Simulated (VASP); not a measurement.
# In2BAs3 (P-4m2) in VASP: a series of runs

Runs on In2BAs3. Level: PBE. Tasks: single point, relaxation of cell and atoms.

Everything below comes from runs of VASP 6.6.1. Logs are shortened: lines on timing, memory, paths and dates and some standing lists are left out, and cuts for length are marked.

## Step 1: The cell of the first run

It takes space group P-4m2 (No. 115, tetragonal). The conventional cell has a = 3.682 Å, b = 3.682 Å, c = 8.257 Å, α = 90.00°, β = 90.00°, γ = 90.00°. Within 3.7 Å of In (site symmetry 2mm) lie 7 As at 2.79 to 2.88 Å and 2 B at 2.86 Å and 4 In at 3.68 Å. Within 3.4 Å of B (site symmetry -4m2) lie 4 As at 2.60 Å and 4 In at 2.86 Å. As (site symmetry 2mm) has 5 In at 2.79 to 2.88 Å and 10 As at 3.21 to 3.68 Å and 2 B at 3.68 Å within 3.7 Å. Within 3.4 Å of As (site symmetry -4m2) lie 4 B at 2.60 Å and 4 In at 2.86 Å.

The cell was generated, and may not be a known phase.

## Step 2: Single point, PBE

The input, INCAR:

```
SYSTEM = In2BAs3
PREC     = Accurate       ! precision mode
ENCUT    = 520            ! plane-wave cutoff, eV
EDIFF    = 1E-6           ! SCF threshold, eV
ISMEAR   = 0              ! smearing method
SIGMA    = 0.1            ! smearing width, eV
LREAL    = .False.        ! projectors in reciprocal space
LASPH    = .True.         ! aspherical terms in the spheres
NELM     = 60             ! most SCF steps
ALGO     = Normal         ! electronic algorithm
ISIF     = 2              ! what is computed and relaxed
LWAVE    = .False.        ! write WAVECAR
LCHARG   = .True.         ! write CHGCAR
GGA      = PE             ! functional
LELF     = .True.         ! ELF
LVHAR    = .True.       
NBANDS   = 31             ! bands
```

The input, KPOINTS:

```
Automatic mesh
0
Gamma
  6 6 2
  0 0 0
```

The input, POSCAR:

```
In2BAs3
1.0
    3.6815332800      0.0000000000      0.0000000000
    0.0000000000      3.6815332800      0.0000000000
    0.0000000000      0.0000000000      8.2571361500
In B As
2 1 3
Direct
    0.5000000000      0.0000000000      0.7344790700
    0.0000000000      0.5000000000      0.2655209300
    0.5000000000      0.5000000000      0.0000000000
    0.5000000000      0.0000000000      0.3861632900
    0.0000000000      0.5000000000      0.6138367100
    0.0000000000      0.0000000000      0.0000000000
```

Potentials or basis: VASP PAW PBE potentials, release 64 (In_d, B, As).

Run with:

```console
> cat potpaw_PBE.64/In_d/POTCAR potpaw_PBE.64/B/POTCAR potpaw_PBE.64/As/POTCAR > POTCAR
> mpirun -np 1 vasp_std > vasp.out
```

OUTCAR:

```text
SYSTEM = In2BAs3
   PREC = Accurate
   ENCUT = 520
   EDIFF = 1E-6
   ISMEAR = 0
   LREAL = .False.
   LASPH = .True.
   NELM = 60
   ISIF = 2
   GGA = PE

 ion  position               nearest neighbor table
   1  0.500  0.000  0.734-   5 2.79   5 2.79   5 2.79   5 2.79   3 2.86   6 2.86   6 2.86   3 2.86
                             4 2.88
   2  0.000  0.500  0.266-   4 2.79   4 2.79   4 2.79   4 2.79   6 2.86   3 2.86   6 2.86   3 2.86
                             5 2.88
   3  0.500  0.500  0.000-   1 2.86   2 2.86   1 2.86   2 2.86
   4  0.500  0.000  0.386-   2 2.79   2 2.79   2 2.79   2 2.79   1 2.88
   5  0.000  0.500  0.614-   1 2.79   1 2.79   1 2.79   1 2.79   2 2.88
   6  0.000  0.000  0.000-   1 2.86   2 2.86   2 2.86   1 2.86

  LATTYP: Found a simple tetragonal cell.
 ALAT       =     3.6815332800
 C/A-ratio  =     2.2428525079

  Lattice vectors:

 A1 = (   3.6815332800,   0.0000000000,   0.0000000000)
 A2 = (   0.0000000000,   3.6815332800,   0.0000000000)
 A3 = (   0.0000000000,   0.0000000000,   8.2571361500)

Analysis of symmetry for initial positions (statically):
=====================================================================
 Subroutine PRICEL returns:
 Original cell was already a primitive cell.

 Routine SETGRP: Setting up the symmetry group for a
 simple tetragonal supercell.

 Subroutine GETGRP returns: Found  8 space group operations
 (whereof  8 operations were pure point group operations)
 out of a pool of 16 trial point group operations.

The static configuration has the point symmetry D_2d.

Analysis of symmetry for dynamics (positions and initial velocities):
=====================================================================
 Subroutine PRICEL returns:
 Original cell was already a primitive cell.

 Routine SETGRP: Setting up the symmetry group for a
 simple tetragonal supercell.

 Subroutine GETGRP returns: Found  8 space group operations
 (whereof  8 operations were pure point group operations)
 out of a pool of 16 trial point group operations.

The dynamic configuration has the point symmetry D_2d.

 Subroutine INISYM returns: Found  8 space group operations
 (whereof  8 operations are pure point group operations),
 and found     1 'primitive' translations

----------------------------------------------------------------------------------------

                                     Primitive cell

  volume of cell :     111.9146

  direct lattice vectors                    reciprocal lattice vectors
     3.681533280  0.000000000  0.000000000     0.271625957  0.000000000  0.000000000
     0.000000000  3.681533280  0.000000000     0.000000000  0.271625957  0.000000000
     0.000000000  0.000000000  8.257136150     0.000000000  0.000000000  0.121107365

  length of vectors
     3.681533280  3.681533280  8.257136150     0.271625957  0.271625957  0.121107365

  position of ions in fractional coordinates (direct lattice)
     0.500000000  0.000000000  0.734479070
     0.000000000  0.500000000  0.265520930
     0.500000000  0.500000000  0.000000000
     0.500000000  0.000000000  0.386163290
     0.000000000  0.500000000  0.613836710
     0.000000000  0.000000000  0.000000000

  ion indices of the primitive-cell ions
   primitive index   ion index
                 1           1
                 2           2
                 3           3
                 4           4
                 5           5
                 6           6

----------------------------------------------------------------------------------------

 KPOINTS: Automatic mesh

Automatic generation of k-mesh.
 Grid dimensions read from file:
 generate k-points for:    6    6    2

 Generating k-lattice:

  Cartesian coordinates                     Fractional coordinates (reciprocal lattice)
     0.045270993  0.000000000  0.000000000     0.166666667  0.000000000  0.000000000
     0.000000000  0.045270993  0.000000000     0.000000000  0.166666667  0.000000000
     0.000000000  0.000000000  0.060553682     0.000000000  0.000000000  0.500000000

  Length of vectors
[... 49 lines left out ...]

 E-fermi :   7.2979     XC(G=0): -10.8195

 val. band max:        7.2858163612   @ k =   0.3333   0.1667   0.5000
 cond. band min:       7.3189306167   @ k =   0.5000   0.1667   0.0000
 fundamental gap:      0.0331142555
 Fermi energy:         7.2978829870

 k-point     1 :       0.0000    0.0000    0.0000
  band No.  band energies     occupation
      1      -7.5093      2.00000
      2      -7.4873      2.00000
      3      -7.4629      2.00000
      4      -7.4587      2.00000
      5      -7.3621      2.00000
      6      -7.3621      2.00000
[... 23 lines left out ...]
     30      12.8574      0.00000
     31      14.2947      0.00000

 k-point     2 :       0.1667    0.0000    0.0000
  band No.  band energies     occupation
      1      -7.4962      2.00000
      2      -7.4663      2.00000
      3      -7.4422      2.00000
      4      -7.4232      2.00000
      5      -7.3977      2.00000
      6      -7.3610      2.00000
[... 23 lines left out ...]
     30      13.2940      0.00000
     31      13.4154      0.00000

 k-point     3 :       0.3333    0.0000    0.0000
  band No.  band energies     occupation
      1      -7.5111      2.00000
      2      -7.4625      2.00000
      3      -7.4406      2.00000
      4      -7.4182      2.00000
      5      -7.3875      2.00000
      6      -7.3859      2.00000
[... 23 lines left out ...]
     30      12.6747      0.00000
     31      12.7911      0.00000

 k-point     4 :       0.5000    0.0000    0.0000
  band No.  band energies     occupation
      1      -7.5398      2.00000
      2      -7.4742      2.00000
      3      -7.4394      2.00000
      4      -7.4223      2.00000
      5      -7.4071      2.00000
      6      -7.4054      2.00000
[... 499 lines left out ...]
     30      13.7501      0.00000
     31      14.1786      0.00000

 k-point    19 :       0.5000    0.3333    0.5000
  band No.  band energies     occupation
      1      -7.6191      2.00000
      2      -7.6154      2.00000
      3      -7.4891      2.00000
      4      -7.4359      2.00000
      5      -7.4094      2.00000
      6      -7.3734      2.00000
[... 23 lines left out ...]
     30      13.4826      0.00000
     31      13.8620      0.00000

 k-point    20 :       0.5000    0.5000    0.5000
  band No.  band energies     occupation
      1      -7.6639      2.00000
      2      -7.6639      2.00000
      3      -7.4915      2.00000
      4      -7.4540      2.00000
      5      -7.4051      2.00000
      6      -7.3843      2.00000
[... 23 lines left out ...]
     30      13.4549      0.00000
     31      14.2081      0.00000

------------------------ aborting loop because EDIFF is reached ----------------------------------------

  FORCE on cell =-STRESS in cart. coord.  units (eV):
  Direction    XX          YY          ZZ          XY          YZ          ZX
  --------------------------------------------------------------------------------------
  -------------------------------------------------------------------------------------
  Total        3.7692148      3.7692148      4.6585911      0.0000000      0.0000000      0.0000000
  in kB       53.9603264     53.9603264     66.6926954      0.0000000      0.0000000      0.0000000
  external PRESSURE =      58.2044494 kB  Pullay stress =       0.0000000 kB

 VOLUME and BASIS-vectors are now :
 -----------------------------------------------------------------------------
  energy-cutoff  :      520.00
  volume of cell :      111.91
      direct lattice vectors                 reciprocal lattice vectors
     3.681533280  0.000000000  0.000000000     0.271625957  0.000000000  0.000000000
     0.000000000  3.681533280  0.000000000     0.000000000  0.271625957  0.000000000
     0.000000000  0.000000000  8.257136150     0.000000000  0.000000000  0.121107365

 POSITION                                       TOTAL-FORCE (eV/Angst)
 -----------------------------------------------------------------------------------
      1.84077      0.00000      6.06469        -0.000000      0.000000      0.454178
      0.00000      1.84077      2.19244        -0.000000     -0.000000     -0.454178
      1.84077      1.84077      0.00000        -0.000000     -0.000000      0.000000
      1.84077      0.00000      3.18860         0.000000     -0.000000      0.371810
      0.00000      1.84077      5.06853        -0.000000     -0.000000     -0.371810
      0.00000      0.00000      0.00000        -0.000000     -0.000000      0.000000
 -----------------------------------------------------------------------------------
    total drift:                                0.000000      0.000000      0.000000

  FREE ENERGIE OF THE ION-ELECTRON SYSTEM (eV)
  ---------------------------------------------------
  free  energy   TOTEN  =       -21.4466525287 eV

  energy  without entropy=      -21.4252024448  energy(sigma->0) =      -21.43592749
```

Wall time 48 s (1 thread of AMD EPYC 9R45 (Zen 5), shared host); peak memory 0.21 GiB.

What came out:

```yaml
Free_energy: -21.4467 eV
Pressure: 5.8 GPa
Largest_force: 0.454 eV/Å
Band_gap_on_the_k_mesh: zero (bands 22 and 23 overlap by 2.32 eV)
```

Forces in eV/Å, atoms in the order of the input:
```
In   0.000  0.000  0.454
In   0.000  0.000 -0.454
B    0.000  0.000  0.000
As   0.000  0.000  0.372
As   0.000  0.000 -0.372
As   0.000  0.000  0.000
```

Levels at points of the mesh, in eV from the Fermi level:
```csv
k point,band 20,band 21,band 22,band 23,band 24,band 25
"(0.00, 0.00, 0.00)",-1.42,-1.42,-0.14,-0.14,0.21,1.95
"(0.50, 0.00, 0.00)",-1.01,-0.29,0.02,0.45,0.87,1.40
"(0.50, 0.50, 0.00)",-3.76,-3.70,-3.70,0.21,0.81,0.81
"(0.00, 0.00, 0.50)",-2.20,-1.17,0.40,0.40,1.56,2.03
"(0.50, 0.00, 0.50)",0.13,0.15,0.69,0.73,1.13,1.47
"(0.50, 0.50, 0.50)",-2.96,-2.95,-2.48,-1.44,-0.71,-0.71
```

Caveat: the k points lie up to 0.38 Å⁻¹ apart, too coarse for converged energies and pressures of a metal; spin-orbit coupling is left out, which moves the levels of the heavy elements.

## Step 3: Single point, PBE

This run uses another cell than the first one, of 21.20 Å³/atom.

The input, INCAR:

```
  PREC = Accurate
  ENCUT = 520
  EDIFF = 1E-6
  ISMEAR = 0
  SIGMA = 0.1
  LREAL = F
  LASPH = T
  NELM = 80
  ALGO = Normal
  ISIF = 2
  LWAVE = F
  LCHARG = F
  GGA = PE
  NBANDS = 31
```

The input, KPOINTS:

```
Automatic mesh
0
Gamma
  6 6 2
```

The input, POSCAR:

```
In2BAs3
1.0
    3.3128098885      0.0000000000      0.0000000000
    0.0000000000      3.3128098885      0.0000000000
    0.0000000000      0.0000000000     11.5887510559
In B As
2 1 3
Direct
    0.5000000000      0.0000000000      0.7871109751
    0.0000000000      0.5000000000      0.2128890249
    0.5000000000      0.5000000000      0.0000000000
    0.5000000000      0.0000000000      0.4509048763
    0.0000000000      0.5000000000      0.5490951237
    0.0000000000      0.0000000000      0.0000000000
```

Potentials or basis: VASP PAW PBE potentials, release 64 (In_d, B, As).

Run with:

```console
> cat potpaw_PBE.64/In_d/POTCAR potpaw_PBE.64/B/POTCAR potpaw_PBE.64/As/POTCAR > POTCAR
> mpirun -np 1 vasp_std > vasp.out
```

It took 50 s on 1 thread of AMD EPYC 9R45 (Zen 5), shared host; peak memory 0.25 GiB.

Results (log left out):

```yaml
Free_energy: -23.0902 eV
Pressure: 0.1 GPa
Largest_force: 0.030 eV/Å
Band_gap_on_the_k_mesh: zero (bands 22 and 23 overlap by 2.69 eV)
```

Forces in eV/Å, atoms in the order of the input:
```
In   0.000  0.000 -0.002
In   0.000  0.000  0.002
B    0.000  0.000  0.000
As   0.000  0.000 -0.030
As   0.000  0.000  0.030
As   0.000  0.000  0.000
```

Stress tensor (GPa, compression positive):
```
0.11 0.00 0.00
0.00 0.11 0.00
0.00 0.00 0.20
```

Levels at points of the mesh, in eV from the Fermi level:
| k point | band 18 | band 19 | band 20 | band 21 | band 22 | band 23 | band 24 | band 25 | band 26 | band 27 |
| --- | --- | --- | --- | --- | --- | --- | --- | --- | --- | --- |
| (0.00, 0.00, 0.00) | -1.83 | -1.56 | -1.56 | -0.86 | -0.46 | 0.32 | 3.82 | 3.89 | 4.70 | 4.87 |
| (0.50, 0.00, 0.00) | -3.05 | -2.19 | -1.78 | 1.40 | 1.50 | 1.51 | 1.53 | 1.54 | 1.69 | 3.12 |
| (0.50, 0.50, 0.00) | -5.10 | -2.02 | -1.29 | -1.29 | -1.03 | -0.19 | -0.19 | 1.01 | 1.09 | 1.32 |
| (0.00, 0.00, 0.50) | -1.83 | -1.56 | -1.56 | -0.74 | -0.45 | 0.95 | 3.63 | 3.89 | 4.70 | 4.96 |
| (0.50, 0.00, 0.50) | -3.70 | -1.16 | -0.79 | 0.18 | 0.51 | 1.50 | 1.52 | 1.53 | 1.54 | 3.30 |
| (0.50, 0.50, 0.50) | -5.11 | -1.93 | -1.25 | -1.25 | -0.83 | -0.29 | -0.29 | 0.12 | 0.30 | 2.74 |

Caveat: spin-orbit coupling is left out, which moves the levels of the heavy elements.

## Step 4: Relaxation of cell and atoms, PBE

The input, INCAR:

```
ALGO = Normal ; EDIFF = 1E-6
EDIFFG = -0.04 ; ENCUT = 600
GGA = PE ; IBRION = 2
ISIF = 3 ; ISMEAR = 0
LASPH = T ; LCHARG = F
LREAL = F ; LWAVE = F
NELM = 80 ; NSW = 90
PREC = Accurate ; SIGMA = 0.1
```

The input, KPOINTS:

```
k-points
0
Gamma
  6 6 2
```

The input, POSCAR:

```
In2BAs3
1.0
    3.6815332800      0.0000000000      0.0000000000
    0.0000000000      3.6815332800      0.0000000000
    0.0000000000      0.0000000000      8.2571361500
In B As
2 1 3
Direct
    0.5000000000      0.0000000000      0.7344790700
    0.0000000000      0.5000000000      0.2655209300
    0.5000000000      0.5000000000      0.0000000000
    0.5000000000      0.0000000000      0.3861632900
    0.0000000000      0.5000000000      0.6138367100
    0.0000000000      0.0000000000      0.0000000000
```

Run with:

```console
> cat potpaw_PBE.64/In_d/POTCAR potpaw_PBE.64/B/POTCAR potpaw_PBE.64/As/POTCAR > POTCAR
> mpirun -np 1 vasp_std > vasp.out
```

Run time: 13 min. Hardware: 1 thread of AMD EPYC 9R45 (Zen 5), shared host; peak memory 0.26 GiB.

The run converged. Its results:

```yaml
Free_energy: -23.0783 eV
Relaxed_volume: 21.11 Å³/atom
Relaxed_cell: a = 3.319 Å, b = 3.319 Å, c = 11.498 Å, α = 90.00°, β = 90.00°, γ = 90.00°
Space_group_after_relaxing_to_0.1_Å: P-4m2 (No. 115)
Energy_gained_by_relaxing: 271.9 meV/atom
Ionic_steps: 26
Pressure_after_relaxing: 0.0 GPa
Largest_force_after_relaxing: 0.011 eV/Å
Band_gap_on_the_k_mesh: zero (bands 22 and 23 overlap by 2.68 eV)
```

Forces on the atoms (eV/Å):
```
In   0.000  0.000  0.011
In   0.000  0.000 -0.011
B    0.000  0.000  0.000
As   0.000  0.000  0.002
As   0.000  0.000 -0.002
As   0.000  0.000  0.000
```

Stress tensor (GPa, compression positive):
```
-0.07  0.00  0.00
 0.00 -0.07  0.00
 0.00  0.00  0.15
```

Step by step:
| step | energy change (eV) | largest force (eV/Å) | pressure (GPa) | volume (Å³) |
| --- | --- | --- | --- | --- |
| 1 | 0.0000 | 0.4566 | 5.83 | 111.91 |
| 2 | -0.1569 | 0.3421 | -1.66 | 123.27 |
| 3 | -0.1665 | 0.3447 | -0.39 | 120.87 |
| 4 | -0.1956 | 0.3945 | -0.37 | 120.75 |
| 5 | -0.3038 | 0.4554 | -0.50 | 120.32 |
| 6 | -0.5456 | 0.6406 | -0.33 | 119.31 |
| 7 | -1.0498 | 0.6345 | 2.40 | 116.61 |
| 8 | 1.1515 | 3.4850 | 25.03 | 108.89 |
| 9 | -1.0363 | 1.0721 | 4.19 | 116.06 |
| 10 | -1.0355 | 1.1625 | 4.57 | 115.85 |
| 11 | -1.0429 | 1.1701 | 4.63 | 115.92 |
| 12 | -1.0656 | 1.1632 | 4.70 | 116.11 |
| 13 | -1.1043 | 1.1359 | 4.98 | 116.48 |
| 14 | -1.1502 | 1.1905 | 5.54 | 117.15 |
| 15 | -1.1896 | 1.1164 | 5.04 | 117.81 |
| 16 | -1.2876 | 0.9189 | 3.67 | 119.79 |
| 17 | -1.4125 | 0.6463 | 1.21 | 123.76 |
| 18 | -1.5179 | 0.2366 | -2.40 | 131.78 |
| 19 | -1.5611 | 0.2205 | -2.08 | 131.16 |
| 20 | -1.6148 | 0.1617 | -1.00 | 129.56 |
| 21 | -1.6159 | 0.1838 | -0.80 | 129.29 |
| 22 | -1.6219 | 0.1528 | -0.52 | 128.48 |
| 23 | -1.6282 | 0.1596 | 0.10 | 126.91 |
| 24 | -1.6285 | 0.1625 | 0.30 | 126.41 |
| 25 | -1.6306 | 0.0800 | 0.16 | 126.54 |
| 26 | -1.6312 | 0.0108 | 0.01 | 126.68 |

Final structure:
```
In B As
1.0
     3.31916    0.00000    0.00000
     0.00000    3.31916    0.00000
     0.00000    0.00000   11.49834
In B As
2 1 3
Direct
  0.50000 0.00000 0.78538
  0.00000 0.50000 0.21462
  0.50000 0.50000 0.00000
  0.50000 0.00000 0.45027
  0.00000 0.50000 0.54973
  0.00000 0.00000 0.00000
```

Levels at points of the mesh, in eV from the Fermi level:
| k point | band 18 | band 19 | band 20 | band 21 | band 22 | band 23 | band 24 | band 25 | band 26 |
| --- | --- | --- | --- | --- | --- | --- | --- | --- | --- |
| (0.00, 0.00, 0.00) | -1.86 | -1.58 | -1.58 | -0.90 | -0.48 | 0.36 | 3.85 | 4.75 | 4.75 |
| (0.50, 0.00, 0.00) | -3.05 | -2.22 | -1.81 | 1.45 | 1.46 | 1.47 | 1.49 | 1.50 | 1.73 |
| (0.50, 0.50, 0.00) | -5.13 | -2.06 | -1.38 | -1.38 | -1.08 | -0.21 | -0.21 | 1.01 | 1.26 |
| (0.00, 0.00, 0.50) | -1.86 | -1.59 | -1.59 | -0.81 | -0.49 | 0.99 | 3.76 | 3.84 | 4.84 |
| (0.50, 0.00, 0.50) | -3.74 | -1.12 | -0.75 | 0.15 | 0.47 | 1.46 | 1.47 | 1.49 | 1.49 |
| (0.50, 0.50, 0.50) | -5.14 | -1.95 | -1.33 | -1.33 | -0.86 | -0.32 | -0.32 | 0.03 | 0.20 |

Caveat: the k points lie up to 0.32 Å⁻¹ apart in the final cell, too coarse for converged energies and pressures of a metal; the highest band is partly filled, so the run has too few bands; a cell axis changed by over 15 % at a fixed basis, so the end point is rough; spin-orbit coupling is left out, which moves the levels of the heavy elements.

## Step 5: The runs side by side

| task | cell | cutoff (eV) | gap on the mesh (eV) | pressure (GPa) | largest force (eV/Å) |
| --- | --- | --- | --- | --- | --- |
| single point | a = 3.682, b = 3.682, c = 8.257 Å, 6 atoms, atomic positions A | 520 | none | 5.8 | 0.45 |
| single point | a = 3.313, b = 3.313, c = 11.589 Å, 6 atoms, atomic positions B | 520 | none | 0.1 | 0.03 |
| relaxation of cell and atoms | relaxed from a = 3.682, b = 3.682, c = 8.257 Å, 6 atoms, atomic positions A | 600 | none | 0.0 | 0.01 |

Alike in all rows: level PBE; potentials or basis VASP PAW PBE potentials, release 64 (In_d, B, As); no spin polarisation; k mesh 6 × 6 × 2; smearing gaussian 0.1 eV.

Caveats: some runs use coarse meshes; spin-orbit coupling is left out, which moves the levels of the heavy elements; the highest band is partly filled, so the run has too few bands (at least some runs); a cell axis changed by over 15 % at a fixed basis, so the end point is rough (at least some runs).

Total energies depend on the potentials used, so only differences within one code and one set of settings carry meaning.

The gap in the log of VASP goes by the Fermi energy; the results here count the filled bands.